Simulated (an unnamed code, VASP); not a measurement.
# Cross-check of Co3O4 between VASP and the unnamed code

One calculation is typed for both programs; each brings its own data sets. How far apart do they land? The cell is taken from a series of runs on this material, whose earlier steps may have relaxed, scaled, displaced or heated it; both programs get it as it stands.

Main program and level: unnamed code; plane waves, with VASP 6.6.1 beside it; PBE.

In doubt: warnings of the run leave room for a lower electronic state, so energies may not be the lowest and differences between runs may mislead.

## (1) The structure

The structure is cubic, space group Fd-3m (No. 227). Conventional cell: a = 8.082 Å, b = 8.082 Å, c = 8.082 Å, α = 90.00°, β = 90.00°, γ = 90.00°. Nearest to Co lie 4 O at 1.93 Å. Co has 6 O at 1.92 Å nearest. Nearest to O lie 4 Co at 1.92 to 1.93 Å. Farther neighbours and most contacts between anions are not listed.

## (2) the unnamed code: relaxation of cell and atoms, PBE

The unnamed code runs on its PAW soft_1 files.

The relaxed volume is the usual yardstick between codes: in a stiff, nearly cubic crystal its relative difference is about their pressure difference at one cell divided by the bulk modulus.

Contents of input.yaml:

```yaml
crystal:
  lattice:
    - [0.0, 4.04105, 4.04105]
    - [4.04105, 0.0, 4.04105]
    - [4.04105, 4.04105, 0.0]
  atoms:
    - { symbol: Co, position: [0.75, 0.75, 0.75], spin: 2.0 }
    - { symbol: Co, position: [0.5, 0.5, 0.5], spin: 2.0 }
    - { symbol: Co, position: [0.125, 0.125, 0.125], spin: 2.0 }
    - { symbol: Co, position: [0.625, 0.125, 0.125], spin: 2.0 }
    - { symbol: Co, position: [0.125, 0.125, 0.625], spin: 2.0 }
    - { symbol: Co, position: [0.125, 0.625, 0.125], spin: 2.0 }
    - { symbol: O, position: [0.8877, 0.8877, 0.8877] }
    - { symbol: O, position: [0.9131, 0.3623, 0.3623] }
    - { symbol: O, position: [0.8877, 0.8877, 0.3369] }
    - { symbol: O, position: [0.3623, 0.9131, 0.3623] }
    - { symbol: O, position: [0.3369, 0.8877, 0.8877] }
    - { symbol: O, position: [0.3623, 0.3623, 0.3623] }
    - { symbol: O, position: [0.8877, 0.3369, 0.8877] }
    - { symbol: O, position: [0.3623, 0.3623, 0.9131] }
magnetization:
  spin_polarized: true
kpoints:
  mp_grid: { grid: [6, 6, 6] }
scf:
  occupations: { method: fermi_dirac, width: 0.05 }
hamiltonian:
  xc: pbe
  pseudopotentials: { kind: paw, paw: { folder: soft_1 } }
relax:
  f_tol: 0.01
  max_steps: 60
  cell: { stress_tol: 0.02 }
output:
  forces: true
  stress: true
```

Run with:

```bash
dft run input.yaml --threads 4 --pin off --max-ram 8192MiB --backend cpu --events-out ev --progress --plain --runs-dir out
```

Numbers of over 12 decimals in the logs are rounded to 6 here.

The program printed:

```text
Engine: dft, x86_64-unknown-linux-gnu
Pseudopotentials: kind: paw
Pseudopotential: Co, paw, valence charge 17, recommended cutoff 420 eV (normal), soft_1/Co.paw
Pseudopotential: O, paw, valence charge 6, recommended cutoff 420 eV (normal), soft_1/O.paw
Functional definition: PBE
  parameter kappa = 0.804
  parameter beta = 0.066725
  exchange = pbe_x(kappa = kappa, mu = beta*pi^2/3)
  correlation = pbe_c(beta = beta)
Crystal: 14 atoms, lattice volume = 131.981 Å³
Basis set: ecut = 420 eV, 2637 PW (Γ), exchange–correlation on 80×80×80 points (8 copies of the dense FFT grid, shifted against one another)
Bands: 98, of which v1, the nominal top of the filled ones, is band 75 counted from 1 (74 counted from 0)
Symmetry: 48 space group operations
Space group: Fd-3m (ITA 227), of the structure as read, at distance tolerance 5.1e-5 Å
Magnetic group: BNS 227.128 (UNI 1630), of the structure as read, at distance tolerance 5.1e-5 Å
k-points: 16 of 216
Non-local potential: Co, projectors of the file, l = 0: 3, l = 1: 2, l = 2: 3, l = 3: 1
Non-local potential: O, projectors of the file, l = 0: 2, l = 1: 2, l = 2: 1
PAW form: soft (Blöchl's): semilocal exchange-correlation on the pseudo side does not see the compensation charge
PAW one-centre angular grid: Co, 590 points (default); XC on 64 Gauss nodes
PAW one-centre angular grid: O, 110 points (default); XC on 64 Gauss nodes
Initial density: superposition of atomic densities (chi_scale 0.1, normalization cell, long waves kept (reshape's long-wave potential 0.02 eV rms))
Starting moments: Σ|m| = 12 μB on 6 of 14 sites
Initial wavefunctions: pseudopotential atomic-orbital guess
Functional: x = pbe(κ = 0.804, μ = 0.219515), c = pbe(β = 0.066725)
SCF iter   1: F=—  HF=-35281.356302 eV  |F-HF|=—  |Δ(HF+E_count)|=         —  Δρ=1.06e-1 (↑7.81e-2 ↓1.06e-1)  dr2=2.89e1  dr2_m=1.13e0  M=9.703 μB ∫|m|=9.843 μB  β_m=0.30  ethr=3.10e-3  ⟨swp⟩=5.9  Hψ=10203  notcnv=0  defer=24
Mixer restart at iter 1: flushing history
preconditioner: auto → Kerker (q_TF=auto, 2.787 Å⁻¹)  [metal: Δε(μ)=0.012 eV  Ē_g=11.668 eV  σ=0.050 eV  W_gap=0.06  n_scr=58 (ndim 8)  ℏωp=32.6 eV  f_vac=0.000  D(μ)=22.84/eV (n_scr^D=386)]
spin=Collinear: Kerker preconditioning applied to the charge; magnetization (m = ρ↑ − ρ↓) channel mixes plain (no charge-response kernel on spin).
SCF iter   2: F=—  HF=-35285.183256 eV  |F-HF|=—  |Δ(HF+E_count)|=    3.83e0  Δρ=6.49e-2 (↑3.33e-2 ↓6.49e-2)  dr2=6.49e0  dr2_m=1.34e0  M=9.404 μB ∫|m|=9.539 μB  β_m=0.43  ethr=3.10e-3  ⟨swp⟩=3.0  Hψ=6126  notcnv=0  defer=278
SCF iter   3: F=—  HF=-35288.053313 eV  |F-HF|=—  |Δ(HF+E_count)|=    2.87e0  Δρ=5.72e-2 (↑3.80e-2 ↓5.72e-2)  dr2=2.71e0  dr2_m=2.19e0  M=7.820 μB ∫|m|=8.209 μB  β_m=0.50  ethr=3.10e-3  ⟨swp⟩=2.0  Hψ=4401  notcnv=0  defer=285
SCF iter   4: F=—  HF=-35289.485575 eV  |F-HF|=—  |Δ(HF+E_count)|=    1.43e0  Δρ=4.92e-2 (↑3.69e-2 ↓4.92e-2)  dr2=1.05e0  dr2_m=2.07e0  M=6.384 μB ∫|m|=6.909 μB  β_m=0.85  ethr=1.81e-3  ⟨swp⟩=2.0  Hψ=4129  notcnv=0  defer=285
SCF iter   5: F=—  HF=-35291.031605 eV  |F-HF|=—  |Δ(HF+E_count)|=    1.55e0  Δρ=4.36e-2 (↑4.36e-2 ↓1.09e-2)  dr2=1.86e0  dr2_m=4.50e-1  M=6.000 μB ∫|m|=6.067 μB  β_m=0.88  ethr=6.97e-4  ⟨swp⟩=3.5  Hψ=6689  notcnv=0  defer=284
SCF iter   6: F=—  HF=-35290.802548 eV  |F-HF|=—  |Δ(HF+E_count)|=   2.29e-1  Δρ=1.47e-2 (↑1.28e-2 ↓1.47e-2)  dr2=3.93e-2  dr2_m=2.17e-1  M=5.981 μB ∫|m|=6.027 μB  β_m=0.94  ethr=6.97e-4  ⟨swp⟩=3.0  Hψ=6201  notcnv=0  defer=319
SCF iter   7: F=—  HF=-35290.903435 eV  |F-HF|=—  |Δ(HF+E_count)|=         —  Δρ=5.73e-3 (↑5.73e-3 ↓3.55e-3)  dr2=3.13e-2  dr2_m=1.99e-2  M=5.999 μB ∫|m|=6.043 μB  β_m=0.94  ethr=2.62e-5  ⟨swp⟩=2.5  Hψ=6072  notcnv=0  defer=320
Mixer restart at iter 7: flushing history
SCF iter   8: F=—  HF=-35290.905623 eV  |F-HF|=—  |Δ(HF+E_count)|=   2.19e-3  Δρ=3.00e-3 (↑1.42e-3 ↓3.00e-3)  dr2=2.05e-2  dr2_m=9.31e-4  M=5.999 μB ∫|m|=6.048 μB  β_m=0.91  ethr=2.09e-5  ⟨swp⟩=2.0  Hψ=5164  notcnv=0  defer=320
[...]
SCF iter   8: F=—  HF=-35290.909358 eV  |F-HF|=—  |Δ(HF+E_count)|=  7.06e-10  Δρ=4.89e-7 (↑4.85e-7 ↓4.89e-7)  dr2=1.08e-9  dr2_m=1.22e-12  M=5.999 μB ∫|m|=6.054 μB  β_m=0.87  ethr=2.79e-12  ⟨swp⟩=2.2  Hψ=4496  notcnv=0
SCF iter   9: F=-35290.909358 eV  HF=-35290.909358 eV  |F-HF|=3.64e-10  |Δ(HF+E_count)|=  1.46e-11  Δρ=5.60e-7 (↑1.60e-7 ↓5.60e-7)  dr2=4.78e-10  dr2_m=8.03e-11  M=5.999 μB ∫|m|=6.054 μB  ethr=1.00e-12  ⟨swp⟩=2.0  Hψ=7536  notcnv=0
SCF 5 converged in 9 iterations: F = -35290.909358 eV  dr2 = 4.78e-10
relax step   5: F+E_penalty+E_count = -35290.90935848 eV  Δ(F+E_penalty+E_count) = +1.212e-4 eV  max|allowed force component| = 4.095e-4 eV/Å  Δτ_max = 0.0001 Å  P = -0.000 GPa  Ω = 133.058 Å³  energy of the carried Pulay correction = -1.291e-4 eV  (9 SCF iters, dr2 threshold 7.45e-9 eV, accepted)
iter 1 solved again at ethr=8.49e-8 eV; its pass at ethr=3.10e-3 eV (dr2=1.27e-4 eV) is discarded
SCF iter   1: F=—  HF=-35290.909363 eV  |F-HF|=—  |Δ(HF+E_count)|=         —  Δρ=1.01e-6 (↑7.27e-7 ↓1.01e-6)  dr2=2.28e-9  dr2_m=2.11e-10  M=5.999 μB ∫|m|=6.054 μB  β_m=0.65  ethr=8.49e-8  ⟨swp⟩=3.8  Hψ=19311  notcnv=0
[...]
SCF iter   4: F=—  HF=-35290.909358 eV  |F-HF|=—  |Δ(HF+E_count)|=  7.28e-11  Δρ=1.63e-7 (↑1.37e-7 ↓1.63e-7)  dr2=7.23e-11  dr2_m=1.77e-12  M=5.999 μB ∫|m|=6.054 μB  β_m=0.72  ethr=1.00e-12  ⟨swp⟩=1.0  Hψ=3136  notcnv=0
SCF iter   5: F=—  HF=-35290.909358 eV  |F-HF|=—  |Δ(HF+E_count)|=    0.00e0  Δρ=4.44e-8 (↑3.69e-8 ↓4.44e-8)  dr2=2.44e-12  dr2_m=1.64e-12  M=5.999 μB ∫|m|=6.054 μB  β_m=0.86  ethr=1.00e-12  ⟨swp⟩=1.0  Hψ=3136  notcnv=0
SCF iter   6: F=—  HF=-35290.909358 eV  |F-HF|=—  |Δ(HF+E_count)|=  2.18e-11  Δρ=8.53e-8 (↑4.02e-8 ↓8.53e-8)  dr2=1.59e-11  dr2_m=1.18e-12  M=5.999 μB ∫|m|=6.054 μB  β_m=0.82  ethr=1.00e-12  ⟨swp⟩=1.0  Hψ=3136  notcnv=0  recentre
SCF iter   7: F=-35290.909358 eV  HF=-35290.909358 eV  |F-HF|=7.28e-12  |Δ(HF+E_count)|=  7.28e-12  Δρ=9.42e-8 (↑5.49e-8 ↓9.42e-8)  dr2=1.99e-11  dr2_m=2.11e-12  M=5.999 μB ∫|m|=6.054 μB  ethr=1.00e-12  ⟨swp⟩=4.0  Hψ=11727  notcnv=0
SCF 6 converged in 7 iterations: F = -35290.909358 eV  dr2 = 1.99e-11
relax step   6: F+E_penalty+E_count = -35290.90935848 eV  Δ(F+E_penalty+E_count) = -3.274e-10 eV  max|allowed force component| = 4.072e-4 eV/Å  Δτ_max = 0.0000 Å  P = +0.001 GPa  Ω = 133.058 Å³  stress off target by 7.40e-4 GPa  SCF on the basis re-selected at this cell (its energy is not comparable with the rows above)  (7 SCF iters)
basis re-selected at this cell: Δ(F+E_penalty+E_count) = -3.274e-10 eV, ΔP = +0.001 GPa vs the last step (what re-selecting the basis moved, of the pressure what is left beyond the Pulay correction that the steps carried, after the strain that the cell walked since its last selection, with what the two solves' SCF thresholds leave and, on support functions, any second-order correction that the steps lacked; it is no  [...]
WARN: an SCF from ferrimagnetic starting moments (-2.31, 2.31, 2.00, 2.00, 2.00, 2.00, 0.00, 0.00, 0.00, 0.00, 0.00, 0.00, 0.00, 0.00 Bohr magnetons, atom by atom) was not made, by what the run has read of turns of its moments that order reads lower: the deck asks for what bars it, or types moments that do (magnetization.spin_polarized, in the input reference, names some of the keys), or the run goes by scf.lower_state_search: light, the default, which as a rule tries one only behind a close that has lost an order of both signs, or on which an open d or half-filled 4f shell of a PAW file has lost a moment that was set nearer to Hund's than to what is left; [rest of the remark cut]
SCF converged after 7 iterations
Magnetization: 5.9989 μB (77.9994 up, 72.0006 down)
Absolute magnetization: 6.0781 μB (∫|ρ↑−ρ↓|, with the PAW one-centre terms)
Spin contamination: 0.1146 ħ² per cell (⟨S²⟩ above its minimum at these occupations)
Per-site moments (μB) at R_I (Å): [(2.177747, 0.798075), (2.177747, 0.798075), (0.100424, 0.795140), (0.100424, 0.795140), (0.100424, 0.795140), (0.100424, 0.795140), (0.073431, 0.795140), (0.073431, 0.795140), (0.073431, 0.795140), (0.073431, 0.795140), (0.073431, 0.795140), (0.073431, 0.795140), (0.073431, 0.795140), (0.073431, 0.795140)]
Free energy (F): -35290.909358 eV
Harris-Foulkes:  -35290.909358 eV  (|F-HF|=7.28e-12)
Internal energy: -35290.904902 eV  (E = F + TS)
E sigma→0 (E₀):  -35290.907130 eV
Entropy (-TS):   -0.004456 eV (-0.318 meV/atom)
Fermi energy:    12.522844 eV
--- Per-component energies (eV) ---
  E_band       = -2002.883232
  E_kinetic    = 3081.439020
  E_local      = -22130.095405  (includes V_loc(G=0)·N_el)
  E_nonlocal   = 3040.327415
  E_hartree    = 9552.452260
  E_xc         = -1115.117142
  E_vxc        = -1428.698567  (∫ρ·V_xc dr)
  E_paw        = -10732.063173  (= ΣΔE_a)
  E_vpaw       = -3670.765998  (= ΣTr[D̂ρ^β])
  E_aug_tail   = 0.006017  (compensation charges beyond the density's cutoff)
  E_ewald      = -16987.853894
  E_smearing   = -0.004456  (= −TS)
  E_closure    = -0.000000  (closes the sum)
  Σ components = -35290.909358   (vs F -35290.909358, Δ=0.00e0)
--- Forces (eV/Å), atoms counted from 1 ---
  atom   1  Co     0.00000000    -0.00000000    -0.00000000
  atom   2  Co    -0.00000000     0.00000000     0.00000000
  atom   3  Co     0.00000000    -0.00000000     0.00000000
  atom   4  Co     0.00000000    -0.00000000    -0.00000000
  atom   5  Co     0.00000000    -0.00000000     0.00000000
  atom   6  Co     0.00000000    -0.00000000     0.00000000
  atom   7  O      0.00040725     0.00040725     0.00040725
  atom   8  O     -0.00040725     0.00040725     0.00040725
  atom   9  O     -0.00040725    -0.00040725     0.00040725
  atom  10  O      0.00040725    -0.00040725     0.00040725
  atom  11  O      0.00040725    -0.00040725    -0.00040725
  atom  12  O     -0.00040725    -0.00040725    -0.00040725
  atom  13  O     -0.00040725     0.00040725    -0.00040725
  atom  14  O      0.00040725     0.00040725    -0.00040725
  max |Σ_I F_I| component: 1.78e-17 eV/Å
--- Stress (GPa, compression-positive) ---
        0.000740      -0.000000      -0.000000
       -0.000000       0.000740       0.000000
       -0.000000      -0.000000       0.000740
  P = ⅓ Tr σ = 0.0007 GPa (0.007 kbar)
--- Relaxed structure (4 steps of the walk, 4 accepted, 2 SCFs on fresh bases) ---
  F+E_penalty+E_count = -35290.90935848 eV   max|allowed force component| = 4.072e-4 eV/Å   (the final SCF, on the basis selected at the relaxed cell)
  cell:  # Å, volume = 133.0581 Å³
    - [0, 4.052009, 4.052009]
    - [4.052009, 0, 4.052009]
    - [4.052009, 4.052009, 0]
  atoms:
    - { symbol: Co, position: [0.75, 0.75, 0.75] }
    - { symbol: Co, position: [0.5, 0.5, 0.5] }
    - { symbol: Co, position: [0.125, 0.125, 0.125] }
    - { symbol: Co, position: [0.625000, 0.125, 0.125] }
    - { symbol: Co, position: [0.125, 0.125, 0.625000] }
    - { symbol: Co, position: [0.125, 0.625000, 0.125] }
    - { symbol: O, position: [0.887835, 0.887835, 0.887835] }
    - { symbol: O, position: [0.913504, 0.362165, 0.362165] }
    - { symbol: O, position: [0.887835, 0.887835, 0.336496] }
    - { symbol: O, position: [0.362165, 0.913504, 0.362165] }
    - { symbol: O, position: [0.336496, 0.887835, 0.887835] }
    - { symbol: O, position: [0.362165, 0.362165, 0.362165] }
    - { symbol: O, position: [0.887835, 0.336496, 0.887835] }
    - { symbol: O, position: [0.362165, 0.362165, 0.913504] }
```

The job ended after 36 s (4 threads of Intel Xeon Platinum 8375C at 2.90GHz (Ice Lake), shared host; peak memory 0.87 GiB).

Reading the cycles: dr2 is the Hartree energy of the density residual (eV), the measure of convergence; HF is the Harris–Foulkes estimate of the energy, which meets the free energy F at convergence.

[end of part 1 of 2]

[Lines on the potential files, build, host, timing and source positions are cut from VASP's logs without a mark.]

[Logs are printed without paths, hosts, clocks, repeated set-up lines and the standing remarks that a program may print on its own settings, such as how far it seeks lower states.]

[Hosts, paths, dates, database ids (printed as entryN), source tags and the programs' standing remarks are cut or masked in the printed files.]

[VASP runs that did not converge can be left out without a line of their own.]
